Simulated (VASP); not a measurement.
**Ba3Sr: single point with PBEsol**

Crystal: Ba3Sr.

```
CELL_PARAMETERS angstrom
0.00000 4.84965 4.84965
4.84965 0.00000 4.84965
4.84965 4.84965 0.00000
ATOMIC_POSITIONS crystal
Ba 0.25000 0.25000 0.25000
Ba 0.75000 0.75000 0.75000
Ba 0.50000 0.50000 0.50000
Sr 0.00000 0.00000 0.00000
```

```
Program             : VASP 6.6.1
Task                : single point
Functional          : PBEsol
Potentials or basis : VASP PAW PBE potentials, release 64 (Ba_sv, Sr_sv)
Cutoff              : 520 eV
k mesh              : 4 × 4 × 4
Occupations         : fermi-dirac, width 0.1 eV
Spin                : no spin polarisation
```

| Property | Result |
| --- | --- |
| Pressure | 0.0 GPa |
| Band gap on the k mesh | zero (bands 20 and 21 overlap by 0.45 eV) |

Levels at points of the mesh, in eV from the Fermi level:
```csv
k point,band 16,band 17,band 18,band 19,band 20,band 21,band 22,band 23,band 24,band 25
"(0.00, 0.00, 0.00)",-13.69,-3.03,-0.54,-0.54,0.29,0.29,0.29,0.77,0.77,0.77
"(0.50, 0.00, 0.00)",-13.68,-1.55,-1.40,0.06,0.06,0.51,0.51,0.53,0.64,0.81
"(0.50, 0.50, 0.00)",-13.67,-1.34,-1.07,-0.83,-0.76,0.76,0.78,0.78,0.95,1.13
```

Run time: 50 s on 1 thread of Intel Xeon 8481C, on a shared host, peak memory 0.39 GiB.

Caveat: the PAW data sets were made with another functional, which shifts forces and pressure a little; spin-orbit coupling is left out, which moves the levels of the heavy elements.
